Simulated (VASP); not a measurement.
# Ti3H in VASP: notebook

Ti3H is run at these levels: PBE; tasks: single point, relaxation of the atoms.

All numbers are computed with VASP 6.6.1; they aren't measurements. Logs are shortened: lines on timing, memory, paths and dates and some standing lists are left out, and cuts for length are marked.

### 1 The cell of the first run

The cell holds a slab with vacuum, 4 atoms: a = 2.908 Å, b = 2.908 Å, c = 19.306 Å, α = 90.00°, β = 90.00°, γ = 90.00°.

### 2 Single point, PBE

Contents of INCAR:

```
ALGO = Normal
DIPOL = 0.5 0.5 0.353
EDIFF = 1E-6
ENCUT = 520
GGA = PE
IDIPOL = 3
ISIF = 2
ISMEAR = 0
LASPH = True
LCHARG = False
LDIPOL = True
LREAL = False
LWAVE = False
NBANDS = 26
NELM = 100
PREC = Accurate
SIGMA = 0.1
```

Contents of KPOINTS:

```
k-points
0
Gamma
  9 9 1
```

Contents of POSCAR:

```
Ti3H
1.0
    2.9075446922      0.0000000000      0.0000000000
    0.0000000000      2.9075446922      0.0000000000
    0.0000000000      0.0000000000     19.3059825228
Ti H
3 1
Direct
    0.5000000000      0.5000000000      0.2071896623
    0.0000000000      0.0000000000      0.3057583538
    0.5000000000      0.5000000000      0.4043297208
    0.5000000000      0.5000000000      0.4943753195
```

Potentials or basis: VASP PAW PBE potentials, release 64 (Ti_sv, H).

Command:

```console
cat potpaw_PBE.64/Ti_sv/POTCAR potpaw_PBE.64/H/POTCAR > POTCAR
mpirun -np 1 vasp_std > vasp.out
```

OUTCAR:

```text
EDIFF = 1E-6
   ENCUT = 520
   GGA = PE
   ISIF = 2
   ISMEAR = 0
   LASPH = True
   LREAL = False
   NELM = 100
   PREC = Accurate

 ion  position               nearest neighbor table
   1  0.500  0.500  0.207-   2 2.80   2 2.80   2 2.80   2 2.80
   2  0.000  0.000  0.306-   1 2.80   1 2.80   1 2.80   1 2.80   3 2.80   3 2.80   3 2.80   3 2.80

   3  0.500  0.500  0.404-   4 1.74   2 2.80   2 2.80   2 2.80   2 2.80
   4  0.500  0.500  0.494-   3 1.74

  LATTYP: Found a simple tetragonal cell.
 ALAT       =     2.9075446922
 C/A-ratio  =     6.6399607114

  Lattice vectors:

 A1 = (   2.9075446922,   0.0000000000,   0.0000000000)
 A2 = (   0.0000000000,   2.9075446922,   0.0000000000)
 A3 = (   0.0000000000,   0.0000000000,  19.3059825228)

Analysis of symmetry for initial positions (statically):
=====================================================================
 Subroutine PRICEL returns:
 Original cell was already a primitive cell.

 Routine SETGRP: Setting up the symmetry group for a
 simple tetragonal supercell.

 Subroutine GETGRP returns: Found  8 space group operations
 (whereof  8 operations were pure point group operations)
 out of a pool of 16 trial point group operations.

The static configuration has the point symmetry C_4v.

Analysis of symmetry for dynamics (positions and initial velocities):
=====================================================================
 Subroutine PRICEL returns:
 Original cell was already a primitive cell.

 Routine SETGRP: Setting up the symmetry group for a
 simple tetragonal supercell.

 Subroutine GETGRP returns: Found  8 space group operations
 (whereof  8 operations were pure point group operations)
 out of a pool of 16 trial point group operations.

The dynamic configuration has the point symmetry C_4v.

 Subroutine INISYM returns: Found  8 space group operations
 (whereof  8 operations are pure point group operations),
 and found     1 'primitive' translations

----------------------------------------------------------------------------------------

                                     Primitive cell

  volume of cell :     163.2092

  direct lattice vectors                    reciprocal lattice vectors
     2.907544692  0.000000000  0.000000000     0.343932804  0.000000000  0.000000000
[... 85 lines left out ...]
   NFREE  =      0    steps in history (QN), initial steepest desc. (CG)
   ISIF   =      2    stress and relaxation
   ISYM   =      2    0-nonsym 1-usesym 2-fastsym
   POTIM  = 0.5000    time-step for ionic-motion
   TEBEG  =    0.0;   TEEND  =   0.0 temperature during run
   PSTRESS=    0.0 pullay stress
   NELECT =      37.0000    total number of electrons
   NUPDOWN=      -1.0000    fix difference up-down
   EMIN   =  10.00;   EMAX   =-10.00  energy-range for DOS
   EFERMI =   0.00;   METHOD = LEGACY
   ISMEAR =     0;   SIGMA  =   0.10  broadening in eV -4-tet -1-fermi 0-gaus
   EFERMI_NEDOS =   21; number of points for ismear=-14 and -15
   IALGO  =     38    algorithm
   IMIX   =      4    mixing-type and parameters
     AMIX     =   0.40;   BMIX     =  1.00
     AMIX_MAG =   1.60;   BMIX_MAG =  1.00
  volume/ion in A,a.u.               =      40.80       275.35
  Fermi-wavevector in a.u.,A,eV,Ry     =   0.998222  1.886366 13.557489  0.996447
  Thomas-Fermi vector in A             =   2.130431
   LORBIT       =      0    0 simple, 1 ext, 2 COOP (PROOUT), +10 PAW based schemes
   GGA     = PE    functional components
   LHFCALC =     F    Hartree Fock is set to
   AEXX    =    0.0000 exact exchange contribution
   IVDW    =     0    specifies the selected vdW correction
   LEPSILON=     F    determine dielectric tensor
   LRPA    =     F    only Hartree local field effects (RPA)
 non-spin polarized calculation
 Gauss-broadening in eV      SIGMA  =   0.10
  energy-cutoff  :      520.00
  volume of cell :      163.21
 maximum number of plane-waves:      4439
 NGX is ok and might be reduce to    24
   NGX = 11   NGY = 11   NGZ = 71

 dipolmoment           0.000000      0.000000     -0.122901 electrons x Angstroem

 number of electron      37.0000014 magnetization

 dipolmoment           0.000000      0.000000      0.160811 electrons x Angstroem

 Free energy of the ion-electron system (eV)
  ---------------------------------------------------
  ext. energy  EPLUGINS =         0.00000000
  ---------------------------------------------------
  free energy    TOTEN  =       -24.48929435 eV

  energy without entropy =      -24.45130948  energy(sigma->0) =      -24.47030192

 E-fermi :  -1.0283     XC(G=0):  -4.8624

 val. band max:       -1.0321103147   @ k =   0.3333   0.1111   0.0000
 cond. band min:      -1.0208519608   @ k =   0.4444   0.4444   0.0000
 fundamental gap:      0.0112583539
 Fermi energy:        -1.0282857898

 k-point     1 :       0.0000    0.0000    0.0000
  band No.  band energies     occupation
      1     -57.8348      2.00000
      2     -57.5558      2.00000
      3     -57.3378      2.00000
      4     -34.2515      2.00000
      5     -33.8633      2.00000
      6     -33.8633      2.00000
[... 424 lines left out ...]
     25       2.3512      0.00000
     26       2.7643      0.00000

------------------------ aborting loop because EDIFF is reached ----------------------------------------

 vacuum level on the upper side and lower side of the slab       (xc-potential included)         1.524        -1.890

  FORCE on cell =-STRESS in cart. coord.  units (eV):
  Direction    XX          YY          ZZ          XY          YZ          ZX
  --------------------------------------------------------------------------------------
  -------------------------------------------------------------------------------------
  Total       -0.2400340     -0.2400340      1.2080908      0.0000000     -0.0000000      0.0000000
  in kB       -2.3563436     -2.3563436     11.8594747      0.0000000     -0.0000000      0.0000000
  external PRESSURE =       2.3822625 kB  Pullay stress =       0.0000000 kB

 VOLUME and BASIS-vectors are now :
 -----------------------------------------------------------------------------
  energy-cutoff  :      520.00
  volume of cell :      163.21
      direct lattice vectors                 reciprocal lattice vectors
     2.907544692  0.000000000  0.000000000     0.343932804  0.000000000  0.000000000
     0.000000000  2.907544692  0.000000000     0.000000000  0.343932804  0.000000000
     0.000000000  0.000000000 19.305982523     0.000000000  0.000000000  0.051797416

 POSITION                                       TOTAL-FORCE (eV/Angst)
 -----------------------------------------------------------------------------------
      1.45377      1.45377      4.00000         0.000000     -0.000000     -0.121251
      0.00000      0.00000      5.90297         0.000000      0.000000     -0.414942
      1.45377      1.45377      7.80598         0.000000      0.000000      0.551780
      1.45377      1.45377      9.54440         0.000000      0.000000     -0.015587
 -----------------------------------------------------------------------------------
    total drift:                                0.000000     -0.000000      0.000180

  FREE ENERGIE OF THE ION-ELECTRON SYSTEM (eV)
  ---------------------------------------------------
  free  energy   TOTEN  =       -24.4892943523 eV

  energy  without entropy=      -24.4513094822  energy(sigma->0) =      -24.47030192

 vacuum level on the upper side and lower side of the slab         5.978         2.462
```

stdout:

```text
POSCAR found type information on POSCAR TiH
 POSCAR found :  2 types and       4 ions
 scaLAPACK will be used
 LDA part: xc-table for (Slater+PW92), standard interpolation
 POSCAR, INCAR and KPOINTS ok, starting setup
 FFT: planning ... GRIDC
 FFT: planning ... GRID_SOFT
 FFT: planning ... GRID
 WAVECAR not read
 entering main loop
```

Run time: 57 s. Hardware: 1 thread of Intel Xeon 6975P-C (Granite Rapids), shared host; peak memory 0.28 GiB.

Results:

```
Free energy   : -24.4893 eV
Largest force : 0.552 eV/Å
```

Forces in eV/Å, atoms in the order of the input:
```
Ti   0.000  0.000 -0.121
Ti   0.000  0.000 -0.415
Ti   0.000  0.000  0.552
H    0.000  0.000 -0.016
```

### 3 Single point, PBE

Contents of INCAR:

```
SYSTEM = Ti3H
PREC     = Accurate       ! precision mode
ENCUT    = 520            ! plane-wave cutoff, eV
EDIFF    = 1E-6           ! SCF threshold, eV
ISMEAR   = 0              ! smearing method
SIGMA    = 0.1            ! smearing width, eV
LREAL    = .FALSE.        ! projectors in reciprocal space
LASPH    = .TRUE.         ! aspherical terms in the spheres
NELM     = 80             ! most SCF steps
ALGO     = Normal         ! electronic algorithm
ISIF     = 2              ! what is computed and relaxed
LWAVE    = .FALSE.        ! write WAVECAR
LCHARG   = .FALSE.        ! write CHGCAR
LDIPOL   = .TRUE.       
IDIPOL   = 3            
DIPOL    = 0.5 0.5 0.333
GGA      = PE             ! functional
NBANDS   = 26             ! bands
```

Contents of KPOINTS:

```
Automatic mesh
0
G
  9 9 1
  0 0 0
```

POSCAR: that of step 2 with these lines changed.

```diff
@@ -11,2 +11,2 @@
     0.5000000000      0.5000000000      0.4043297208
-    0.5000000000      0.5000000000      0.4943753195
+    1.0000000000      1.0000000000      0.4143735679
```

Potentials or basis: VASP PAW PBE potentials, release 64 (Ti_sv, H).

Command:

```console
cat potpaw_PBE.64/Ti_sv/POTCAR potpaw_PBE.64/H/POTCAR > POTCAR
mpirun -np 1 vasp_std > vasp.out
```

Wall time 53 s (1 thread of Intel Xeon 6975P-C (Granite Rapids), shared host); peak memory 0.28 GiB.

It converged, with:

* Free energy: -25.9203 eV
* Largest force: 0.459 eV/Å

Forces on the atoms (eV/Å):
```
Ti   0.000  0.000  0.143
Ti   0.000  0.000 -0.459
Ti   0.000  0.000  0.310
H    0.000  0.000  0.006
```

Levels at points of the mesh, in eV from the Fermi level:
```tsv
k point	band 14	band 15	band 16	band 17	band 18	band 19	band 20	band 21	band 22	band 23
(0.00, 0.00, 0.00)	-4.68	-2.89	-1.75	-0.76	-0.28	-0.01	0.67	1.00	1.00	1.93
```

### 4 Relaxation of the atoms, PBE

Contents of INCAR:

```
PREC = Accurate
ENCUT = 520
EDIFF = 1E-6
ISMEAR = 0
SIGMA = 0.1
LREAL = False
LASPH = True
NELM = 100
ALGO = Normal
ISIF = 2
LWAVE = False
LCHARG = False
LDIPOL = True
IDIPOL = 3
DIPOL = 0.5 0.5 0.332
GGA = PE
IBRION = 2
NSW = 36
EDIFFG = -0.025
```

Contents of KPOINTS:

```
regular mesh
0
Gamma
  9 9 1
```

Contents of POSCAR:

```
Ti3H
1.0
    2.9075446922      0.0000000000      0.0000000000
    0.0000000000      2.9075446922      0.0000000000
    0.0000000000      0.0000000000     19.3059825228
Ti H
3 1
Selective dynamics
Direct
    0.5000000000      0.5000000000      0.2071896623  F F F
    0.0000000000      0.0000000000      0.3057583538  F F F
    0.5000000000      0.5000000000      0.4043297208  F F F
    1.0000000000      1.0000000000      0.4110415405  F F T
```

Command:

```console
cat potpaw_PBE.64/Ti_sv/POTCAR potpaw_PBE.64/H/POTCAR > POTCAR
mpirun -np 1 vasp_std > vasp.out
```

Run time: 3.9 min. Hardware: 1 thread of AMD EPYC 7R43 (Zen 3), shared host; peak memory 0.25 GiB.

It converged, with:

```
Free energy               : -25.9201 eV
Energy gained by relaxing : 0.8 meV/atom
Ionic steps               : 4
```

The path:
```
step  energy change (eV)  largest force on free atoms (eV/Å)  pressure (GPa)
   1              0.0000                              0.1065           -0.34
   2             -0.0005                              0.0964           -0.35
   3             -0.0018                              0.0690           -0.37
   4             -0.0032                              0.0225           -0.41
```

Final structure:
```
Ti H
1.0
     2.90754    0.00000    0.00000
     0.00000    2.90754    0.00000
     0.00000    0.00000   19.30598
Ti H
3 1
Direct
  0.50000 0.50000 0.20719
  0.00000 0.00000 0.30576
  0.50000 0.50000 0.40433
  0.00000 0.00000 0.41370
```

Levels at points of the mesh, in eV from the Fermi level:
```
           k point  band 15  band 16  band 17  band 18  band 19  band 20  band 21  band 22
(0.00, 0.00, 0.00)    -2.89    -1.75    -0.76    -0.28    -0.01     0.67     1.00     1.00
```
